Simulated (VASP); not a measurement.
# BaCu2S2 (I4/mmm) in VASP: reference runs

Reference runs on BaCu2S2: the cell as given.

Everything below comes from runs of VASP 6.6.1. Logs are shortened: lines on timing, memory, paths and dates and some standing lists are left out, and cuts for length are marked.

**1. Starting point**

Symmetry: I4/mmm, No. 139, tetragonal system. The conventional cell has a = 3.902 Å, b = 3.902 Å, c = 12.650 Å, α = 90.00°, β = 90.00°, γ = 90.00°. Ba (site symmetry 4/mmm) is surrounded by 8 S at 3.29 Å and 8 Cu at 3.72 Å. Around Cu (site symmetry -4m2) lie 4 S at 2.39 Å. S (site symmetry 4mm) has 4 Cu at 2.39 Å as nearest neighbours.

The cell comes from a database or a generator and needn't be the stable form of this composition.

**2. Single point, PBE**

Contents of INCAR:

```
PREC = Accurate
ENCUT = 520
EDIFF = 1E-7
ISMEAR = -1
SIGMA = 0.05
LREAL = False
LASPH = True
NELM = 80
ALGO = Normal
ISIF = 2
LWAVE = False
LCHARG = False
GGA = PE
NBANDS = 30
```

Contents of KPOINTS:

```
Automatic mesh
0
Gamma
  10 10 10
```

Contents of POSCAR:

```
BaCu2S2
1.0
   -1.9509648223      1.9509648223      6.3250510301
    1.9509648223     -1.9509648223      6.3250510301
    1.9509648223      1.9509648223     -6.3250510301
Ba Cu S
1 2 2
Direct
    0.0000000000      0.0000000000      0.0000000000
    0.2500000000      0.7500000000      0.5000000000
    0.7500000000      0.2500000000      0.5000000000
    0.3589888800      0.3589888800      0.0000000000
    0.6410111200      0.6410111200      0.0000000000
```

Potentials or basis: VASP PAW PBE potentials, release 64 (Ba_sv, Cu, S).

The run is started by

```sh
$ cat potpaw_PBE.64/Ba_sv/POTCAR potpaw_PBE.64/Cu/POTCAR potpaw_PBE.64/S/POTCAR > POTCAR
$ mpirun -np 1 vasp_std > vasp.out
```

OUTCAR:

```text
PREC = Accurate
   ENCUT = 520
   EDIFF = 1E-7
   ISMEAR = -1
   LREAL = False
   LASPH = True
   NELM = 80
   ISIF = 2
   GGA = PE

 ion  position               nearest neighbor table
   1  0.000  0.000  0.000-   5 3.29   5 3.29   5 3.29   4 3.29   5 3.29   4 3.29   4 3.29   4 3.29
                             2 3.72   3 3.72   3 3.72   2 3.72   3 3.72   2 3.72   2 3.72   3 3.72
   2  0.250  0.750  0.500-   4 2.39   5 2.39   4 2.39   5 2.39   3 2.76   3 2.76   3 2.76   3 2.76
                             1 3.72   1 3.72   1 3.72   1 3.72
   3  0.750  0.250  0.500-   4 2.39   5 2.39   4 2.39   5 2.39   2 2.76   2 2.76   2 2.76   2 2.76
                             1 3.72   1 3.72   1 3.72   1 3.72
   4  0.359  0.359  0.000-   2 2.39   3 2.39   2 2.39   3 2.39   1 3.29   1 3.29   1 3.29   1 3.29

   5  0.641  0.641  0.000-   2 2.39   3 2.39   2 2.39   3 2.39   1 3.29   1 3.29   1 3.29   1 3.29

  LATTYP: Found a body centered tetragonal cell.
 ALAT       =     3.9019296446
 C/A-ratio  =     3.2420118281

  Lattice vectors:

 A1 = (  -1.9509648223,   1.9509648223,   6.3250510301)
 A2 = (   1.9509648223,  -1.9509648223,   6.3250510301)
 A3 = (   1.9509648223,   1.9509648223,  -6.3250510301)

Analysis of symmetry for initial positions (statically):
=====================================================================
 Subroutine PRICEL returns:
 Original cell was already a primitive cell.

 Routine SETGRP: Setting up the symmetry group for a
 body centered tetragonal supercell.

 Subroutine GETGRP returns: Found 16 space group operations
 (whereof 16 operations were pure point group operations)
 out of a pool of 16 trial point group operations.

The static configuration has the point symmetry D_4h.

Analysis of symmetry for dynamics (positions and initial velocities):
=====================================================================
 Subroutine PRICEL returns:
 Original cell was already a primitive cell.

 Routine SETGRP: Setting up the symmetry group for a
 body centered tetragonal supercell.

 Subroutine GETGRP returns: Found 16 space group operations
 (whereof 16 operations were pure point group operations)
 out of a pool of 16 trial point group operations.

The dynamic configuration has the point symmetry D_4h.

 Subroutine INISYM returns: Found 16 space group operations
 (whereof 16 operations are pure point group operations),
 and found     1 'primitive' translations

----------------------------------------------------------------------------------------

                                     Primitive cell

  volume of cell :      96.2992
[... 94 lines left out ...]
   NELM   =     80;   NELMIN=  2; NELMDL= -5     # of ELM steps
   EDIFF  = 0.1E-06   stopping-criterion for ELM
   LREAL  =      F    real-space projection
   EDIFFG = 0.1E-05   stopping-criterion for IOM
   NSW    =      0    number of steps for IOM
   IBRION =     -1    ionic relax: 0-MD 1-quasi-New 2-CG
   NFREE  =      0    steps in history (QN), initial steepest desc. (CG)
   ISIF   =      2    stress and relaxation
   ISYM   =      2    0-nonsym 1-usesym 2-fastsym
   POTIM  = 0.5000    time-step for ionic-motion
   TEBEG  =    0.0;   TEEND  =   0.0 temperature during run
   PSTRESS=    0.0 pullay stress
   NELECT =      44.0000    total number of electrons
   NUPDOWN=      -1.0000    fix difference up-down
   EMIN   =  10.00;   EMAX   =-10.00  energy-range for DOS
   EFERMI =   0.00;   METHOD = LEGACY
   ISMEAR =    -1;   SIGMA  =   0.05  broadening in eV -4-tet -1-fermi 0-gaus
   EFERMI_NEDOS =   21; number of points for ismear=-14 and -15
   IALGO  =     38    algorithm
   IMIX   =      4    mixing-type and parameters
     AMIX     =   0.40;   BMIX     =  1.00
     AMIX_MAG =   1.60;   BMIX_MAG =  1.00
  volume/ion in A,a.u.               =      19.26       129.97
  Fermi-wavevector in a.u.,A,eV,Ry     =   1.260912  2.382778 21.631888  1.589899
  Thomas-Fermi vector in A             =   2.394398
   LORBIT       =      0    0 simple, 1 ext, 2 COOP (PROOUT), +10 PAW based schemes
   GGA     = PE    functional components
   LHFCALC =     F    Hartree Fock is set to
   AEXX    =    0.0000 exact exchange contribution
   IVDW    =     0    specifies the selected vdW correction
   LEPSILON=     F    determine dielectric tensor
   LRPA    =     F    only Hartree local field effects (RPA)
 non-spin polarized calculation
  energy-cutoff  :      520.00
  volume of cell :       96.30
 maximum number of plane-waves:      2608
 NGX is ok and might be reduce to    54
   NGX = 25   NGY = 25   NGZ = 25

 number of electron      44.0000010 magnetization

 Free energy of the ion-electron system (eV)
  ---------------------------------------------------
  ext. energy  EPLUGINS =         0.00000000
  ---------------------------------------------------
  free energy    TOTEN  =       -22.19228424 eV

  energy without entropy =      -22.19214731  energy(sigma->0) =      -22.19221578

 E-fermi :   5.8646     XC(G=0): -10.4293

 val. band max:        5.5750276858   @ k =   0.0000   0.0000   0.0000
 cond. band min:       6.0364593849   @ k =   0.0000   0.0000   0.0000
 fundamental gap:      0.4614316990
 Fermi energy:         5.8646390234

 k-point     1 :       0.0000    0.0000    0.0000
  band No.  band energies     occupation
      1     -22.4653      2.00000
      2      -8.4592      2.00000
      3      -8.2528      2.00000
      4      -7.3684      2.00000
      5      -7.3684      2.00000
      6      -6.4142      2.00000
[... 781 lines left out ...]
     29      11.1417      0.00000
     30      11.7903      0.00000

 [... further k-points ...]
[... 5 lines left out ...]
  --------------------------------------------------------------------------------------
  -------------------------------------------------------------------------------------
  Total        0.9503459      0.9503459      0.6143925      0.0000000     -0.0000000      0.0000000
  in kB       15.8113664     15.8113664     10.2219464      0.0000000     -0.0000000      0.0000000
  external PRESSURE =      13.9482264 kB  Pullay stress =       0.0000000 kB

 VOLUME and BASIS-vectors are now :
 -----------------------------------------------------------------------------
  energy-cutoff  :      520.00
  volume of cell :       96.30
      direct lattice vectors                 reciprocal lattice vectors
    -1.950964822  1.950964822  6.325051030     0.000000000  0.256283452  0.079050746
     1.950964822 -1.950964822  6.325051030     0.256283452  0.000000000  0.079050746
     1.950964822  1.950964822 -6.325051030     0.256283452  0.256283452  0.000000000

 POSITION                                       TOTAL-FORCE (eV/Angst)
 -----------------------------------------------------------------------------------
      0.00000      0.00000      0.00000        -0.000000     -0.000000     -0.000000
      1.95096     -0.00000      3.16253        -0.000000     -0.000000     -0.000000
     -0.00000      1.95096      3.16253        -0.000000     -0.000000      0.000000
      0.00000      0.00000      4.54125         0.000000      0.000000      0.218685
      0.00000      0.00000      8.10886        -0.000000     -0.000000     -0.218685
 -----------------------------------------------------------------------------------
    total drift:                               -0.000000      0.000000      0.000000

  FREE ENERGIE OF THE ION-ELECTRON SYSTEM (eV)
  ---------------------------------------------------
  free  energy   TOTEN  =       -22.1922842448 eV

  energy  without entropy=      -22.1921473076  energy(sigma->0) =      -22.19221578
```

OSZICAR:

```text
N       E                     dE             d eps       ncg     rms          rms(c)
DAV:   1     0.391042949339E+03    0.39104E+03   -0.19329E+04  6120   0.173E+03
DAV:   2     0.225216220036E+02   -0.36852E+03   -0.35145E+03  6318   0.377E+02
DAV:   3    -0.223742611739E+02   -0.44896E+02   -0.43147E+02  8378   0.147E+02
[... 15 lines left out ...]
DAV:  19    -0.221922842273E+02    0.53293E-07   -0.21744E-06 10410   0.233E-02    0.892E-03
DAV:  20    -0.221922843452E+02   -0.11793E-06   -0.58555E-07  8688   0.142E-02    0.360E-03
DAV:  21    -0.221922845007E+02   -0.15550E-06   -0.34211E-07  6578   0.855E-03    0.288E-03
DAV:  22    -0.221922842656E+02    0.23509E-06   -0.99875E-08  4100   0.801E-03    0.933E-04
DAV:  23    -0.221922842448E+02    0.20849E-07   -0.76889E-08  3980   0.203E-03
   1 F= -.22192284E+02 E0= -.22192216E+02  d E =-.136937E-03
```

It took 18 min on 1 thread of Intel Xeon Platinum 8488C (Sapphire Rapids), shared host; peak memory 0.58 GiB.

Results:

| Quantity | Value |
| --- | --- |
| Free energy | -22.1923 eV |
| Pressure | 1.4 GPa |
| Largest force | 0.219 eV/Å |
| Band gap on the k mesh | 0.46 eV, direct |

Forces on the atoms (eV/Å):
```
Ba   0.000  0.000  0.000
Cu   0.000  0.000  0.000
Cu   0.000  0.000  0.000
S    0.000  0.000  0.219
S    0.000  0.000 -0.219
```

Stress tensor (GPa, compression positive):
```
1.58 0.00 0.00
0.00 1.58 0.00
0.00 0.00 1.02
```

Caveat: spin-orbit coupling is left out, which moves the levels of the heavy elements. A k mesh can miss the band edges.
